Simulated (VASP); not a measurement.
The system is CsCd3.

```
CELL_PARAMETERS angstrom
3.51086 0.00000 0.00000
-1.75543 3.04049 0.00000
0.00000 0.00000 10.84526
ATOMIC_POSITIONS crystal
Cs 0.00000 0.00000 0.00000
Cd 0.00000 0.00000 0.50000
Cd 0.66667 0.33333 0.24326
Cd 0.66667 0.33333 0.75674
```

The cell comes from a database or a generator and needn't be the stable form of this composition.

The cell isn't the ideal one: Li replaced by Cs, lengths x 1.124, strained and moved within the space group.

Base run:

| Quantity | Value |
| --- | --- |
| Program | VASP 6.6.1 |
| Functional | PBE |
| Potentials or basis | VASP PAW PBE potentials, release 64 (Cs_sv, Cd) |
| Cutoff | 520 eV |
| k mesh | 15 × 15 × 4 |
| Occupations | gaussian, width 0.1 eV |
| Spin | no spin polarisation |

Its results: band gap on the k mesh none (metal or under the smearing width); pressure 4.5 GPa; largest force 1.524 eV/Å.

**Question.** The run is repeated on the same cell with these changes: k mesh from 15 × 15 × 4 to 6 × 6 × 2; further incar settings from ALGO = Fast; EDIFF = 1e-06; NBANDS = 30 to ALGO = Normal; EDIFF = 1e-06; NBANDS = 30. What comes out?

**Answer.** Band gap on the k mesh none (metal or under the smearing width); pressure 5.0 GPa; largest force 1.456 eV/Å.

Caveats: forces of over 1 eV/Å show positions far from the minimum, so gaps and moduli don't describe the material at rest.

Run times: of two timed runs behind this (PBE single point; inputs of 4 atoms), the shorter took 23 s of wall time and the longer 2 min, on one MPI rank of AMD EPYC 9R45 (Zen 5). Launch command: `mpirun -np 1 vasp_std > vasp.out`. The hosts were shared with other jobs.
